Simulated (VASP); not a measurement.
# CaHCl (P4/nmm) in VASP: further runs

CaHCl is run at these levels: LDA, HSE06; tasks: single point.

Everything below comes from runs of VASP 6.6.1. Logs are shortened: lines on timing, memory, paths and dates and some standing lists are left out, and cuts for length are marked.

## 1. The cell of the first run

Symmetry: P4/nmm, No. 129, tetragonal system. Conventional cell: a = 3.851 Å, b = 3.851 Å, c = 8.461 Å, α = 90.00°, β = 90.00°, γ = 90.00°. Ca (site symmetry 4mm) has 4 H at 2.34 Å and 4 Cl at 2.92 Å within 3.1 Å. Within 3.1 Å of H (site symmetry -4m2) lie 4 Ca at 2.34 Å and 4 H at 2.72 Å and 4 Cl at 3.05 Å. Cl (site symmetry 4mm) has 5 Ca at 2.92 to 3.69 Å and 4 H at 3.05 Å and 4 Cl at 3.85 Å within 3.9 Å.

## 2. Single point, LDA

INCAR reads:

```
SYSTEM = CaHCl
PREC = Accurate ; ENCUT = 520
EDIFF = 1E-7 ; ISMEAR = 0
SIGMA = 0.01 ; LREAL = .False.
LASPH = .True. ; NELM = 100
ALGO = Normal ; ISIF = 2
LWAVE = .False. ; LCHARG = .False.
GGA = CA ; NBANDS = 27
```

KPOINTS reads:

```
regular mesh
0
Gamma
  4 4 2
  0 0 0
```

POSCAR reads:

```
CaHCl
1.0
    3.8510000000      0.0000000000      0.0000000000
    0.0000000000      3.8510000000      0.0000000000
    0.0000000000      0.0000000000      8.4610000000
Ca H Cl
2 2 2
Direct
    1.0000000000      0.5000000000      0.0618679833
    0.5000000000      1.0000000000      0.7490290738
    0.0000000000      0.0000000000      0.9054485285
    0.5000000000      0.5000000000      0.9054485285
    0.0000000000      0.5000000000      0.6253301390
    0.5000000000      0.0000000000      0.1855669180
```

Potentials or basis: VASP PAW LDA potentials, release 64 (Ca_sv, H, Cl).

Started as:

```
$ cat potpaw_LDA.64/Ca_sv/POTCAR potpaw_LDA.64/H/POTCAR potpaw_LDA.64/Cl/POTCAR > POTCAR
$ mpirun -np 1 vasp_std > vasp.out
```

OUTCAR:

```text
SYSTEM = CaHCl
   PREC = Accurate
   ENCUT = 520
   EDIFF = 1E-7
   ISMEAR = 0
   LREAL = .False.
   LASPH = .True.
   NELM = 100
   ISIF = 2
   GGA = CA

 ion  position               nearest neighbor table
   1  0.000  0.500  0.062-   6 2.92   6 2.92   6 2.92   6 2.92
   2  0.500  0.000  0.749-   5 2.92   5 2.92   5 2.92   5 2.92
   3  0.000  0.000  0.905-
   4  0.500  0.500  0.905-
   5  0.000  0.500  0.625-   2 2.92   2 2.92   2 2.92   2 2.92
   6  0.500  0.000  0.186-   1 2.92   1 2.92   1 2.92   1 2.92

  LATTYP: Found a simple tetragonal cell.
 ALAT       =     3.8510000000
 C/A-ratio  =     2.1970916645

  Lattice vectors:

 A1 = (   3.8510000000,   0.0000000000,   0.0000000000)
 A2 = (   0.0000000000,   3.8510000000,   0.0000000000)
 A3 = (   0.0000000000,   0.0000000000,   8.4610000000)

Analysis of symmetry for initial positions (statically):
=====================================================================
 Subroutine PRICEL returns:
 Original cell was already a primitive cell.

 Routine SETGRP: Setting up the symmetry group for a
 simple tetragonal supercell.

 Subroutine GETGRP returns: Found 16 space group operations
 (whereof  4 operations were pure point group operations)
 out of a pool of 16 trial point group operations.

The static configuration has the point symmetry C_2v.
 The point group associated with its full space group is D_4h.

Analysis of symmetry for dynamics (positions and initial velocities):
=====================================================================
 Subroutine PRICEL returns:
 Original cell was already a primitive cell.

 Routine SETGRP: Setting up the symmetry group for a
 simple tetragonal supercell.

 Subroutine GETGRP returns: Found 16 space group operations
 (whereof  4 operations were pure point group operations)
 out of a pool of 16 trial point group operations.

The dynamic configuration has the point symmetry C_2v.
 The point group associated with its full space group is D_4h.

 Subroutine INISYM returns: Found 16 space group operations
 (whereof  4 operations are pure point group operations),
 and found     1 'primitive' translations

----------------------------------------------------------------------------------------

[... 86 lines left out ...]
   NELM   =    100;   NELMIN=  2; NELMDL= -5     # of ELM steps
   EDIFF  = 0.1E-06   stopping-criterion for ELM
   LREAL  =      F    real-space projection
   EDIFFG = 0.1E-05   stopping-criterion for IOM
   NSW    =      0    number of steps for IOM
   IBRION =     -1    ionic relax: 0-MD 1-quasi-New 2-CG
   NFREE  =      0    steps in history (QN), initial steepest desc. (CG)
   ISIF   =      2    stress and relaxation
   ISYM   =      2    0-nonsym 1-usesym 2-fastsym
   POTIM  = 0.5000    time-step for ionic-motion
   TEBEG  =    0.0;   TEEND  =   0.0 temperature during run
   PSTRESS=    0.0 pullay stress
   NELECT =      36.0000    total number of electrons
   NUPDOWN=      -1.0000    fix difference up-down
   EMIN   =  10.00;   EMAX   =-10.00  energy-range for DOS
   EFERMI =   0.00;   METHOD = LEGACY
   ISMEAR =     0;   SIGMA  =   0.01  broadening in eV -4-tet -1-fermi 0-gaus
   EFERMI_NEDOS =   21; number of points for ismear=-14 and -15
   IALGO  =     38    algorithm
   IMIX   =      4    mixing-type and parameters
     AMIX     =   0.40;   BMIX     =  1.00
     AMIX_MAG =   1.60;   BMIX_MAG =  1.00
  volume/ion in A,a.u.               =      20.91       141.13
  Fermi-wavevector in a.u.,A,eV,Ry     =   1.079741  2.040414 15.862212  1.165840
  Thomas-Fermi vector in A             =   2.215714
   LORBIT       =      0    0 simple, 1 ext, 2 COOP (PROOUT), +10 PAW based schemes
   GGA     = CA    functional components
   LHFCALC =     F    Hartree Fock is set to
   AEXX    =    0.0000 exact exchange contribution
   IVDW    =     0    specifies the selected vdW correction
   LEPSILON=     F    determine dielectric tensor
   LRPA    =     F    only Hartree local field effects (RPA)
 non-spin polarized calculation
 Gauss-broadening in eV      SIGMA  =   0.01
  energy-cutoff  :      520.00
  volume of cell :      125.48
 maximum number of plane-waves:      3432
 NGX is ok and might be reduce to    30
   NGX = 15   NGY = 15   NGZ = 31

 number of electron      36.0000007 magnetization

 Free energy of the ion-electron system (eV)
  ---------------------------------------------------
  ext. energy  EPLUGINS =         0.00000000
  ---------------------------------------------------
  free energy    TOTEN  =       -25.04267251 eV

  energy without entropy =      -25.04267251  energy(sigma->0) =      -25.04267251

 E-fermi :   0.2399     XC(G=0):  -8.5516

 val. band max:        0.1679566189   @ k =   0.0000   0.0000   0.5000
 cond. band min:       3.8794359949   @ k =   0.0000   0.0000   0.5000
 fundamental gap:      3.7114793760
 Fermi energy:         0.2398567763

 k-point     1 :       0.0000    0.0000    0.0000
  band No.  band energies     occupation
      1     -38.4463      2.00000
      2     -38.4303      2.00000
      3     -19.8507      2.00000
      4     -19.7471      2.00000
      5     -19.7112      2.00000
      6     -19.7112      2.00000
[... 349 lines left out ...]
     26       7.2132      0.00000
     27       7.2335      0.00000

------------------------ aborting loop because EDIFF is reached ----------------------------------------

  FORCE on cell =-STRESS in cart. coord.  units (eV):
  Direction    XX          YY          ZZ          XY          YZ          ZX
  --------------------------------------------------------------------------------------
  -------------------------------------------------------------------------------------
  Total       -4.6866907     -4.6866907     -1.6278518     -0.0000000      0.0000000      0.0000000
  in kB      -59.8422819    -59.8422819    -20.7853205     -0.0000000      0.0000000      0.0000000
  external PRESSURE =     -46.8232948 kB  Pullay stress =       0.0000000 kB

 VOLUME and BASIS-vectors are now :
 -----------------------------------------------------------------------------
  energy-cutoff  :      520.00
  volume of cell :      125.48
      direct lattice vectors                 reciprocal lattice vectors
     3.851000000  0.000000000  0.000000000     0.259672812  0.000000000  0.000000000
     0.000000000  3.851000000  0.000000000     0.000000000  0.259672812  0.000000000
     0.000000000  0.000000000  8.461000000     0.000000000  0.000000000  0.118189339

 POSITION                                       TOTAL-FORCE (eV/Angst)
 -----------------------------------------------------------------------------------
      0.00000      1.92550      0.52347         0.000000     -0.000000     -0.336747
      1.92550      0.00000      6.33753         0.000000      0.000000      0.336747
      0.00000      0.00000      7.66100        -0.000000      0.000000     -0.000000
      1.92550      1.92550      7.66100         0.000000      0.000000     -0.000000
      0.00000      1.92550      5.29092        -0.000000      0.000000     -0.035664
      1.92550      0.00000      1.57008        -0.000000     -0.000000      0.035664
 -----------------------------------------------------------------------------------
    total drift:                                0.000000     -0.000000     -0.000020

  FREE ENERGIE OF THE ION-ELECTRON SYSTEM (eV)
  ---------------------------------------------------
  free  energy   TOTEN  =       -25.0426725126 eV

  energy  without entropy=      -25.0426725126  energy(sigma->0) =      -25.04267251
```

OSZICAR:

```text
N       E                     dE             d eps       ncg     rms          rms(c)
DAV:   1     0.307343075760E+03    0.30734E+03   -0.17104E+04   648   0.121E+03
DAV:   2    -0.993155606211E+00   -0.30834E+03   -0.30065E+03   777   0.332E+02
DAV:   3    -0.250445394246E+02   -0.24051E+02   -0.23920E+02   946   0.802E+01
DAV:   4    -0.264216222297E+02   -0.13771E+01   -0.13734E+01  1125   0.170E+01
DAV:   5    -0.264616888354E+02   -0.40067E-01   -0.40065E-01   970   0.207E+00    0.788E+00
DAV:   6    -0.254236245678E+02    0.10381E+01   -0.11650E+00   759   0.534E+00    0.446E+00
DAV:   7    -0.250380853764E+02    0.38554E+00   -0.17991E+00   847   0.589E+00    0.110E+00
DAV:   8    -0.250456142440E+02   -0.75289E-02   -0.19040E-01   866   0.217E+00    0.495E-01
DAV:   9    -0.250430994304E+02    0.25148E-02   -0.15975E-02  1002   0.547E-01    0.255E-01
DAV:  10    -0.250428930507E+02    0.20638E-03   -0.50518E-03   855   0.362E-01    0.904E-02
DAV:  11    -0.250426482413E+02    0.24481E-03   -0.23937E-03   789   0.245E-01    0.101E-01
DAV:  12    -0.250426883751E+02   -0.40134E-04   -0.32935E-04   885   0.832E-02    0.538E-02
DAV:  13    -0.250426738261E+02    0.14549E-04   -0.17030E-04   893   0.458E-02    0.125E-02
DAV:  14    -0.250426722472E+02    0.15788E-05   -0.20742E-05   797   0.177E-02    0.319E-03
DAV:  15    -0.250426725089E+02   -0.26162E-06   -0.21389E-06   885   0.724E-03    0.253E-03
DAV:  16    -0.250426725126E+02   -0.37489E-08   -0.42402E-07   725   0.263E-03
   1 F= -.25042673E+02 E0= -.25042673E+02  d E =-.665128E-26
```

stdout:

```text
POSCAR found type information on POSCAR CaH Cl
 POSCAR found :  3 types and       6 ions
 scaLAPACK will be used
 LDA part: xc-table for (Slater(with rela. corr.)+CA(PZ))
 , standard interpolation
 POSCAR, INCAR and KPOINTS ok, starting setup
 FFT: planning ... GRIDC
 FFT: planning ... GRID_SOFT
 FFT: planning ... GRID
 WAVECAR not read
 entering main loop
```

Wall time 60 s (1 thread of AMD EPYC 7R13 (Zen 3), shared host); peak memory 0.17 GiB.

Results:

```yaml
Free_energy: -25.0427 eV
Pressure: -4.7 GPa
Largest_force: 0.337 eV/Å
Band_gap_on_the_k_mesh: 3.71 eV
```

Forces on the atoms (eV/Å):
```
Ca   0.000  0.000 -0.337
Ca   0.000  0.000  0.337
H    0.000  0.000  0.000
H    0.000  0.000  0.000
Cl   0.000  0.000 -0.036
Cl   0.000  0.000  0.036
```

Stress tensor (GPa, compression positive):
```
-5.98  0.00  0.00
 0.00 -5.98  0.00
 0.00  0.00 -2.08
```

Levels at points of the mesh, in eV from the valence-band top:
```csv
k point,band 14,band 15,band 16,band 17,band 18,band 19,band 20,band 21,band 22,band 23
"(0.00, 0.00, 0.00)",-1.90,-1.86,-1.86,-1.00,0.00,3.74,4.74,4.84,5.11,5.11
"(0.50, 0.00, 0.00)",-2.36,-2.00,-2.00,-0.42,-0.42,4.43,4.43,5.39,5.39,5.44
"(0.50, 0.50, 0.00)",-2.88,-2.05,-2.05,-0.86,-0.86,4.31,4.31,6.32,6.32,6.81
"(0.00, 0.00, 0.50)",-1.91,-1.84,-1.84,-0.55,0.00,3.71,3.85,5.11,5.11,5.39
"(0.50, 0.00, 0.50)",-2.24,-2.00,-2.00,-0.54,-0.54,4.65,4.65,5.42,5.42,5.60
"(0.50, 0.50, 0.50)",-2.94,-2.07,-2.07,-0.84,-0.84,4.65,4.65,5.91,5.91,6.73
```

Caveat: the cell stands under tension. A k mesh can miss the band edges.

## 3. Single point, HSE06

This run uses another cell than the first one, of 16.34 Å³/atom.

POSCAR reads:

```
CaHCl
1.0
    3.8510000000      0.0000000000      0.0000000000
    0.0000000000      3.8510000000      0.0000000000
    0.0000000000      0.0000000000      6.6110000000
Ca H Cl
2 2 2
Direct
    1.0000000000      0.5000000000      0.2190992296
    0.5000000000      1.0000000000      0.8187165320
    0.0000000000      0.0000000000      0.0189078808
    0.5000000000      0.5000000000      0.0189078808
    0.0000000000      0.5000000000      0.6604021035
    0.5000000000      0.0000000000      0.3774136581
```

INCAR.step1 reads:

```
ALGO = Normal
EDIFF = 1E-5
ENCUT = 520
GGA = PE
ISIF = 2
ISMEAR = 0
LASPH = True
LCHARG = False
LREAL = False
LWAVE = True
NBANDS = 27
NELM = 100
PREC = Accurate
SIGMA = 0.01
```

INCAR.step2 reads:

```
ALGO = Normal
EDIFF = 1E-6
ENCUT = 520
GGA = PE
HFSCREEN = 0.2079
ISIF = 2
ISMEAR = 0
ISTART = 1
LASPH = True
LCHARG = False
LHFCALC = True
LREAL = False
LWAVE = False
NBANDS = 27
NELM = 100
PREC = Accurate
PRECFOCK = Fast
SIGMA = 0.01
```

KPOINTS reads:

```
k-points
0
Gamma
  4 4 2
```

Potentials or basis: VASP PAW PBE potentials, release 64 (Ca_sv, H, Cl).

Started as:

```
$ cat potpaw_PBE.64/Ca_sv/POTCAR potpaw_PBE.64/H/POTCAR potpaw_PBE.64/Cl/POTCAR > POTCAR
$ cp INCAR.step1 INCAR
$ mpirun -np 1 vasp_std > vasp.out
$ cp INCAR.step2 INCAR
$ mpirun -np 1 vasp_std > vasp.out
```

It took 20 min on 1 thread of AMD EPYC 7R13 (Zen 3), shared host; peak memory 0.31 GiB.

It converged, with:

```yaml
Free_energy: -26.2853 eV
Pressure: 1.2 GPa
Largest_force: 0.263 eV/Å
Band_gap_on_the_k_mesh: 4.86 eV
```

Forces on the atoms (eV/Å):
```
Ca   0.000  0.000 -0.195
Ca   0.000  0.000  0.195
H    0.000  0.000  0.000
H    0.000  0.000  0.000
Cl   0.000  0.000  0.263
Cl   0.000  0.000 -0.263
```

Stress tensor (GPa, compression positive):
```
0.84 0.00 0.00
0.00 0.84 0.00
0.00 0.00 1.87
```

Levels at points of the mesh, in eV from the valence-band top:
| k point | band 16 | band 17 | band 18 | band 19 | band 20 | band 21 |
| --- | --- | --- | --- | --- | --- | --- |
| (0.00, 0.00, 0.00) | -1.76 | -1.76 | -0.04 | 5.49 | 6.13 | 6.68 |
| (0.50, 0.00, 0.00) | -2.54 | -0.57 | -0.57 | 6.30 | 6.30 | 6.77 |
| (0.50, 0.50, 0.00) | -2.48 | -1.18 | -1.18 | 5.49 | 5.49 | 8.70 |
| (0.00, 0.00, 0.50) | -1.75 | -0.68 | 0.00 | 4.86 | 5.84 | 6.81 |
| (0.50, 0.00, 0.50) | -2.34 | -0.99 | -0.99 | 6.48 | 6.48 | 7.44 |
| (0.50, 0.50, 0.50) | -2.69 | -0.89 | -0.89 | 6.62 | 6.62 | 8.46 |

Caveat: the k points lie up to 0.48 Å⁻¹ apart; the PAW data sets were made with another functional, which shifts forces and pressure a little. A k mesh can miss the band edges.
